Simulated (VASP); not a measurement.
# Mg3P2O8 (P2_1/c) in VASP: electric field gradients with LDA

Aim: the electric field gradients of Mg3P2O8 with LDA.

Program: VASP 6.6.1. These are calculated values, not measurements. Logs are shortened: lines on timing, memory, paths and dates and some standing lists are left out, and cuts for length are marked.

## (1) The cell of the first run

Symmetry: P2_1/c, No. 14, monoclinic system. The conventional cell has a = 5.080 Å, b = 8.191 Å, c = 8.834 Å, α = 90.00°, β = 121.00°, γ = 90.00°. Mg (site symmetry 1) has 5 O at 1.96 to 2.12 Å and 1 P at 2.64 Å within 2.7 Å. Within 2.7 Å of Mg (site symmetry -1) lie 6 O at 2.03 to 2.15 Å. P (site symmetry 1) has 4 O at 1.53 to 1.55 Å within 2.0 Å. O (site symmetry 1) has 1 P at 1.54 Å and 2 Mg at 1.96 to 2.00 Å within 2.1 Å. O (site symmetry 1) has 1 P at 1.55 Å and 2 Mg at 2.04 to 2.13 Å within 2.2 Å. Within 2.0 Å of O (site symmetry 1) lie 1 P at 1.53 Å and 1 Mg at 1.97 Å. Within 2.2 Å of O (site symmetry 1) lie 1 P at 1.53 Å and 2 Mg at 2.03 to 2.12 Å.

## (2) Electric field gradients, LDA

Contents of INCAR:

```
PREC = Accurate
ENCUT = 520
EDIFF = 1E-8
ISMEAR = -1
SIGMA = 0.02
LREAL = Auto
LASPH = T
NELM = 100
ALGO = Normal
ISIF = 2
LWAVE = F
LCHARG = F
LEFG = T
NBANDS = 83
LUSENCCL = F
```

Contents of KPOINTS:

```
Automatic mesh
0
Gamma
  5 3 3
```

Contents of POSCAR:

```
Mg3P2O8
1.0
    5.0797637248      0.0000000000      0.0000000000
    0.0000000000      8.1908601300      0.0000000000
   -4.5494544576      0.0000000000      7.5722567531
Mg P O
6 4 16
Direct
    0.4879798600      0.8566195900      0.3912482500
    0.5120201400      0.3566195900      0.1087517500
    0.5120201400      0.1433804100      0.6087517500
    0.4879798600      0.6433804100      0.8912482500
    0.5000000000      0.5000000000      0.5000000000
    0.5000000000      0.0000000000      0.0000000000
    0.8368254500      0.8047770900      0.8006643100
    0.1631745500      0.3047770900      0.6993356900
    0.1631745500      0.1952229100      0.1993356900
    0.8368254500      0.6952229100      0.3006643100
    0.6928908100      0.5753372400      0.1447642600
    0.3071091900      0.0753372400      0.3552357400
    0.3071091900      0.4246627600      0.8552357400
    0.6928908100      0.9246627600      0.6447642600
    0.6827045700      0.8646201300      0.2387782700
    0.3172954300      0.3646201300      0.2612217300
    0.3172954300      0.1353798700      0.7612217300
    0.6827045700      0.6353798700      0.7387782700
    0.1828125100      0.6990531700      0.3764329700
    0.8171874900      0.1990531700      0.1235670300
    0.7603872800      0.8552163300      0.9409951400
    0.2396127200      0.3552163300      0.5590048600
    0.2396127200      0.1447836700      0.0590048600
    0.7603872800      0.6447836700      0.4409951400
    0.1828125100      0.8009468300      0.8764329700
    0.8171874900      0.3009468300      0.6235670300
```

Potentials or basis: VASP PAW LDA potentials, release 64 (Mg, P, O).

On the command line:

```bash
> cat potpaw_LDA.64/Mg/POTCAR potpaw_LDA.64/P/POTCAR potpaw_LDA.64/O/POTCAR > POTCAR
> mpirun -np 1 vasp_std > vasp.out
```

OUTCAR:

```text
PREC = Accurate
   ENCUT = 520
   EDIFF = 1E-8
   ISMEAR = -1
   LREAL = Auto
   LASPH = T
   NELM = 100
   ISIF = 2

 ion  position               nearest neighbor table
   1  0.488  0.857  0.391-  12 1.96  19 1.97  14 2.00  15 2.04  24 2.12  10 2.64   3 3.00   5 3.07
                             7 3.13   9 3.23  10 3.26
   2  0.512  0.357  0.109-  11 1.96  20 1.97  13 2.00  16 2.04  23 2.12   9 2.64   4 3.00   6 3.07
                             8 3.13  10 3.23   9 3.26
   3  0.512  0.143  0.609-  14 1.96  26 1.97  12 2.00  17 2.04  22 2.12   8 2.64   1 3.00   5 3.07
                             9 3.13   7 3.23   8 3.26
   4  0.488  0.643  0.891-  13 1.96  25 1.97  11 2.00  18 2.04  21 2.12   7 2.64   2 3.00   6 3.07
                            10 3.13   8 3.23   7 3.26
   5  0.500  0.500  0.500-  22 2.03  24 2.03  16 2.13  18 2.13  19 2.15  26 2.15   1 3.07   3 3.07
                             8 3.30  10 3.30
   6  0.500  0.000  0.000-  21 2.03  23 2.03  15 2.13  17 2.13  20 2.15  25 2.15   2 3.07   4 3.07
                             9 3.30   7 3.30
   7  0.837  0.805  0.801-  25 1.53  21 1.53  14 1.54  18 1.55   4 2.64   1 3.13   3 3.23   4 3.26
                             6 3.30
   8  0.163  0.305  0.699-  26 1.53  22 1.53  13 1.54  17 1.55   3 2.64   2 3.13   4 3.23   3 3.26
                             5 3.30
   9  0.163  0.195  0.199-  20 1.53  23 1.53  12 1.54  16 1.55   2 2.64   3 3.13   1 3.23   2 3.26
[... 5 lines left out ...]
  13  0.307  0.425  0.855-   8 1.54   4 1.96   2 2.00
  14  0.693  0.925  0.645-   7 1.54   3 1.96   1 2.00
  15  0.683  0.865  0.239-  10 1.55   1 2.04   6 2.13
  16  0.317  0.365  0.261-   9 1.55   2 2.04   5 2.13
[... 8 lines left out ...]
  25  0.183  0.801  0.876-   7 1.53   4 1.97   6 2.15
  26  0.817  0.301  0.624-   8 1.53   3 1.97   5 2.15

  LATTYP: Found a simple monoclinic cell.
 ALAT       =     5.0797637248
 B/A-ratio  =     1.6124490377
 C/A-ratio  =     1.4943221918
 COS(beta)  =    -0.0698620714

  Lattice vectors:

 A1 = (   5.0797637248,   0.0000000000,   0.0000000000)
 A2 = (   0.0000000000,  -8.1908601300,   0.0000000000)
 A3 = (  -0.5303092672,   0.0000000000,  -7.5722567531)

Analysis of symmetry for initial positions (statically):
=====================================================================
 Subroutine PRICEL returns:
 Original cell was already a primitive cell.

 Routine SETGRP: Setting up the symmetry group for a
 simple monoclinic supercell.

 Subroutine GETGRP returns: Found  4 space group operations
 (whereof  2 operations were pure point group operations)
 out of a pool of  4 trial point group operations.

The static configuration has the point symmetry S_2 .
 The point group associated with its full space group is C_2h.

Analysis of symmetry for dynamics (positions and initial velocities):
=====================================================================
 Subroutine PRICEL returns:
 Original cell was already a primitive cell.

 Routine SETGRP: Setting up the symmetry group for a
 simple monoclinic supercell.

 Subroutine GETGRP returns: Found  4 space group operations
 (whereof  2 operations were pure point group operations)
 out of a pool of  4 trial point group operations.

The dynamic configuration has the point symmetry S_2 .
 The point group associated with its full space group is C_2h.

 Subroutine INISYM returns: Found  4 space group operations
 (whereof  2 operations are pure point group operations),
 and found     1 'primitive' translations

----------------------------------------------------------------------------------------

                                     Primitive cell

  volume of cell :     315.0637

  direct lattice vectors                    reciprocal lattice vectors
     5.079763725  0.000000000  0.000000000     0.196859550 -0.000000000  0.118274325
     0.000000000  8.190860130  0.000000000     0.000000000  0.122087300 -0.000000000
    -4.549454458  0.000000000  7.572256753     0.000000000  0.000000000  0.132061027

  length of vectors
     5.079763725  8.190860130  8.833833154     0.229657350  0.122087300  0.132061027

[... 127 lines left out ...]
   POTIM  = 0.5000    time-step for ionic-motion
   TEBEG  =    0.0;   TEEND  =   0.0 temperature during run
   PSTRESS=    0.0 pullay stress
   NELECT =     128.0000    total number of electrons
   NUPDOWN=      -1.0000    fix difference up-down
   EMIN   =  10.00;   EMAX   =-10.00  energy-range for DOS
   EFERMI =   0.00;   METHOD = LEGACY
   ISMEAR =    -1;   SIGMA  =   0.02  broadening in eV -4-tet -1-fermi 0-gaus
   EFERMI_NEDOS =   21; number of points for ismear=-14 and -15
   IALGO  =     38    algorithm
   IMIX   =      4    mixing-type and parameters
     AMIX     =   0.40;   BMIX     =  1.00
     AMIX_MAG =   1.60;   BMIX_MAG =  1.00
  volume/ion in A,a.u.               =      12.12        81.78
  Fermi-wavevector in a.u.,A,eV,Ry     =   1.212492  2.291277 20.002410  1.470136
  Thomas-Fermi vector in A             =   2.347974
   LORBIT       =      0    0 simple, 1 ext, 2 COOP (PROOUT), +10 PAW based schemes
   GGA     = CA    functional components
   LHFCALC =     F    Hartree Fock is set to
   AEXX    =    0.0000 exact exchange contribution
   IVDW    =     0    specifies the selected vdW correction
   LEPSILON=     F    determine dielectric tensor
   LRPA    =     F    only Hartree local field effects (RPA)
 non-spin polarized calculation
  energy-cutoff  :      520.00
  volume of cell :      315.06
 maximum number of plane-waves:      8506
 NGX is ok and might be reduce to    40
   NGX = 19   NGY = 31   NGZ = 33

 number of electron     127.9999952 magnetization

 Free energy of the ion-electron system (eV)
  ---------------------------------------------------
  ext. energy  EPLUGINS =         0.00000000
  ---------------------------------------------------
  free energy    TOTEN  =      -198.19418737 eV

  energy without entropy =     -198.19418737  energy(sigma->0) =     -198.19418737

 E-fermi :   1.2862     XC(G=0):  -9.9423

 val. band max:        0.7494740482   @ k =   0.0000   0.0000   0.3333
 cond. band min:       5.8547274848   @ k =   0.0000   0.0000   0.0000
 fundamental gap:      5.1052534366
 Fermi energy:         1.2861880403

 k-point     1 :       0.0000    0.0000    0.0000
  band No.  band energies     occupation
      1     -19.3134      2.00000
      2     -19.1189      2.00000
      3     -19.0624      2.00000
      4     -19.0270      2.00000
      5     -16.7800      2.00000
      6     -16.5900      2.00000
[... 1253 lines left out ...]
     75      10.2613      0.00000
     76      10.3619      0.00000
 [bands above 76 left out]

------------------------ aborting loop because EDIFF is reached ----------------------------------------

  FORCE on cell =-STRESS in cart. coord.  units (eV):
  Direction    XX          YY          ZZ          XY          YZ          ZX
  --------------------------------------------------------------------------------------
  -------------------------------------------------------------------------------------
  Total       -6.1150541     -6.7142154     -5.8213511      0.0000000      0.0000000      0.3680762
  in kB      -31.0965730    -34.1434578    -29.6030204      0.0000000      0.0000000      1.8717594
  external PRESSURE =     -31.6143504 kB  Pullay stress =       0.0000000 kB

 VOLUME and BASIS-vectors are now :
 -----------------------------------------------------------------------------
  energy-cutoff  :      520.00
  volume of cell :      315.06
      direct lattice vectors                 reciprocal lattice vectors
     5.079763725  0.000000000  0.000000000     0.196859550 -0.000000000  0.118274325
     0.000000000  8.190860130  0.000000000     0.000000000  0.122087300 -0.000000000
    -4.549454458  0.000000000  7.572256753     0.000000000  0.000000000  0.132061027

 POSITION                                       TOTAL-FORCE (eV/Angst)
 -----------------------------------------------------------------------------------
      0.69886      7.01645      2.96263        -0.052396      0.014631      0.080049
      2.10618      2.92102      0.82350         0.052396      0.014631     -0.080049
     -0.16855      1.17441      4.60962         0.052396     -0.014631     -0.080049
     -1.57587      5.26984      6.74876        -0.052396     -0.014631      0.080049
      0.26515      4.09543      3.78613        -0.000000      0.000000      0.000000
      2.53988      0.00000      0.00000        -0.000000      0.000000      0.000000
[... 18 lines left out ...]
     -3.05865      6.56044      6.63658         0.236254     -0.006693      0.104838
      1.31423      2.46501      4.72181        -0.236254     -0.006693     -0.104838
 -----------------------------------------------------------------------------------
    total drift:                               -0.000000      0.000000     -0.000000

  FREE ENERGIE OF THE ION-ELECTRON SYSTEM (eV)
  ---------------------------------------------------
  free  energy   TOTEN  =      -198.1941873679 eV

  energy  without entropy=     -198.1941873679  energy(sigma->0) =     -198.19418737

 Electric field gradients (V/A^2)
---------------------------------------------------------------------
 ion       V_xx      V_yy      V_zz      V_xy      V_xz      V_yz
---------------------------------------------------------------------
   1      -1.083    -7.915     8.998     3.309     7.925     1.323
   2      -1.083    -7.915     8.998    -3.309     7.925    -1.323
   3      -1.083    -7.915     8.998     3.309     7.925     1.323
   4      -1.083    -7.915     8.998    -3.309     7.925    -1.323
   5      -0.630    -3.548     4.179    -7.687     3.889     0.966
   6      -0.630    -3.548     4.179     7.687     3.889    -0.966
[... 18 lines left out ...]
  25      64.339   -28.931   -35.408    -4.719    45.640    14.530
  26      64.339   -28.931   -35.408     4.719    45.640   -14.530
---------------------------------------------------------------------

 Electric field gradients after diagonalization (V/A^2)
 (convention: |V_zz| > |V_xx| > |V_yy|)
----------------------------------------------------------------------
 ion       V_xx      V_yy      V_zz     asymmetry (V_yy - V_xx)/ V_zz
----------------------------------------------------------------------
   1      -9.505    -4.200    13.705       0.387
   2      -9.505    -4.200    13.705       0.387
   3      -9.505    -4.200    13.705       0.387
   4      -9.505    -4.200    13.705       0.387
   5       7.680     2.952   -10.632       0.445
   6       7.680     2.952   -10.632       0.445
[... 18 lines left out ...]
  25     -60.508   -21.569    82.077       0.474
  26     -60.508   -21.569    82.077       0.474
----------------------------------------------------------------------

           NMR quadrupolar parameters

 Cq : quadrupolar parameter    Cq=e*Q*V_zz/h
 eta: asymmetry parameters     (V_yy - V_xx)/ V_zz
 Q  : nuclear electric quadrupole moment in mb (millibarn)
----------------------------------------------------------------------
 ion       Cq(MHz)       eta       Q (mb)
----------------------------------------------------------------------
   1       0.033       0.387       1.000
   2       0.033       0.387       1.000
   3       0.033       0.387       1.000
   4       0.033       0.387       1.000
   5      -0.026       0.445       1.000
   6      -0.026       0.445       1.000
[... 18 lines left out ...]
  25       0.198       0.474       1.000
  26       0.198       0.474       1.000
----------------------------------------------------------------------
```

It took 3.6 min on 1 × NVIDIA H100 80GB with 1 thread of AMD EPYC 7R13 (Zen 3), shared host; peak memory 1.6 GiB.

Results:

| Quantity | Value |
| --- | --- |
| Free energy | -198.1942 eV |
| Pressure | -3.2 GPa |
| Largest force | 0.259 eV/Å |
| Band gap on the k mesh | 5.11 eV (least direct gap 5.13 eV) |
| Largest electric field gradient by atom | Mg +13.7, -10.6 (each value once); P -13.1; O +80.1, +81.0, +82.1, +79.9 (each value once) V/Å² |

Forces on the atoms (eV/Å):
```
Mg  -0.052  0.015  0.080
Mg   0.052  0.015 -0.080
Mg   0.052 -0.015 -0.080
Mg  -0.052 -0.015  0.080
Mg   0.000  0.000  0.000
Mg   0.000  0.000  0.000
P   -0.018 -0.008 -0.010
P    0.018 -0.008  0.010
P    0.018  0.008  0.010
P   -0.018  0.008 -0.010
O   -0.060 -0.124 -0.204
O    0.060 -0.124  0.204
O    0.060  0.124  0.204
O   -0.060  0.124 -0.204
O   -0.084  0.067 -0.064
O    0.084  0.067  0.064
O    0.084 -0.067  0.064
O   -0.084 -0.067 -0.064
O    0.236  0.007  0.105
O   -0.236  0.007 -0.105
O   -0.230  0.011  0.037
O    0.230  0.011 -0.037
O    0.230 -0.011 -0.037
O   -0.230 -0.011  0.037
O    0.236 -0.007  0.105
O   -0.236 -0.007 -0.105
```

Electric field gradients, principal values (V/Å²):
```csv
atom,least,middle,greatest (by size)
1 Mg,-4.200,-9.505,13.705
2 Mg,-4.200,-9.505,13.705
3 Mg,-4.200,-9.505,13.705
4 Mg,-4.200,-9.505,13.705
5 Mg,2.952,7.680,-10.632
6 Mg,2.952,7.680,-10.632
7 P,2.781,10.308,-13.089
8 P,2.781,10.308,-13.089
9 P,2.781,10.308,-13.089
10 P,2.781,10.308,-13.089
11 O,-21.542,-58.534,80.076
12 O,-21.542,-58.534,80.076
13 O,-21.542,-58.534,80.076
14 O,-21.542,-58.534,80.076
15 O,-28.425,-52.623,81.048
16 O,-28.425,-52.623,81.048
17 O,-28.425,-52.623,81.048
18 O,-28.425,-52.623,81.048
19 O,-21.569,-60.508,82.077
20 O,-21.569,-60.508,82.077
21 O,-31.970,-47.927,79.897
22 O,-31.970,-47.927,79.897
23 O,-31.970,-47.927,79.897
24 O,-31.970,-47.927,79.897
25 O,-21.569,-60.508,82.077
26 O,-21.569,-60.508,82.077
```

Caveat: without QUAD_EFG the Cq values of the log hold for a quadrupole moment of 1 mb, not for the nuclei.
